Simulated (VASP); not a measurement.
Input of a VASP 6.6.1 run:

Contents of INCAR:

```
SYSTEM = NbB2
PREC = Accurate
ENCUT = 520
EDIFF = 1E-8
ISMEAR = 0
SIGMA = 0.1
LREAL = .FALSE.
LASPH = .TRUE.
NELM = 80
ALGO = Normal
ISIF = 3
LWAVE = .FALSE.
LCHARG = .FALSE.
GGA = PS
IBRION = 6
NFREE = 2
POTIM = 0.015
NSW = 1
KPAR = 4
```

The input KPOINTS:

```
Automatic mesh
0
G
  6 6 4
  0 0 0
```

The input POSCAR:

```
NbB2                                    
1.0
    3.0827133937      0.0000000000      0.0000000000
   -1.5413566968      2.6697081154      0.0000000000
    0.0000000000      0.0000000000      3.3155853695
  Nb              B             
     1     2
Direct
     0.0000000000000000    0.0000000000000000    0.0000000000000000
     0.3333333300000021    0.6666666699999979    0.5000000000000000
     0.6666666699999979    0.3333333300000021    0.5000000000000000
```

Potentials or basis: VASP PAW PBE potentials, release 64 (Nb_sv, B).

Launch:

```sh
$ cat potpaw_PBE.64/Nb_sv/POTCAR potpaw_PBE.64/B/POTCAR > POTCAR
$ mpirun -np 4 vasp_std > vasp.out
```

Question: What does it give for the Voigt bulk modulus?

Answer: 303 GPa.

Question: What does it give for the highest phonon frequency at Γ?

Answer: 850 cm⁻¹.

Elastic tensor in Voigt notation (GPa, in the Cartesian axes of the cell as first typed):
```
635 158 143   0   0   0
158 635 143   0   0   0
143 143 565   0   0   0
  0   0   0 239   0   0
  0   0   0   0 239   0
  0   0   0   0   0 238
```

Caveat: the k mesh is coarse (spacing up to 0.47 Å⁻¹), so the values aren't converged; elastic constants of metals need much finer meshes, so these are rough; the PAW data sets were made with another functional, which shifts forces and pressure a little.

Timing: the PBEsol single point behind this (3 atoms in its input) needed 1.7 min (wall time) on 4 MPI ranks of Intel Xeon Platinum 8259CL (Skylake/Cascade Lake). The host was shared, so the time is rough.
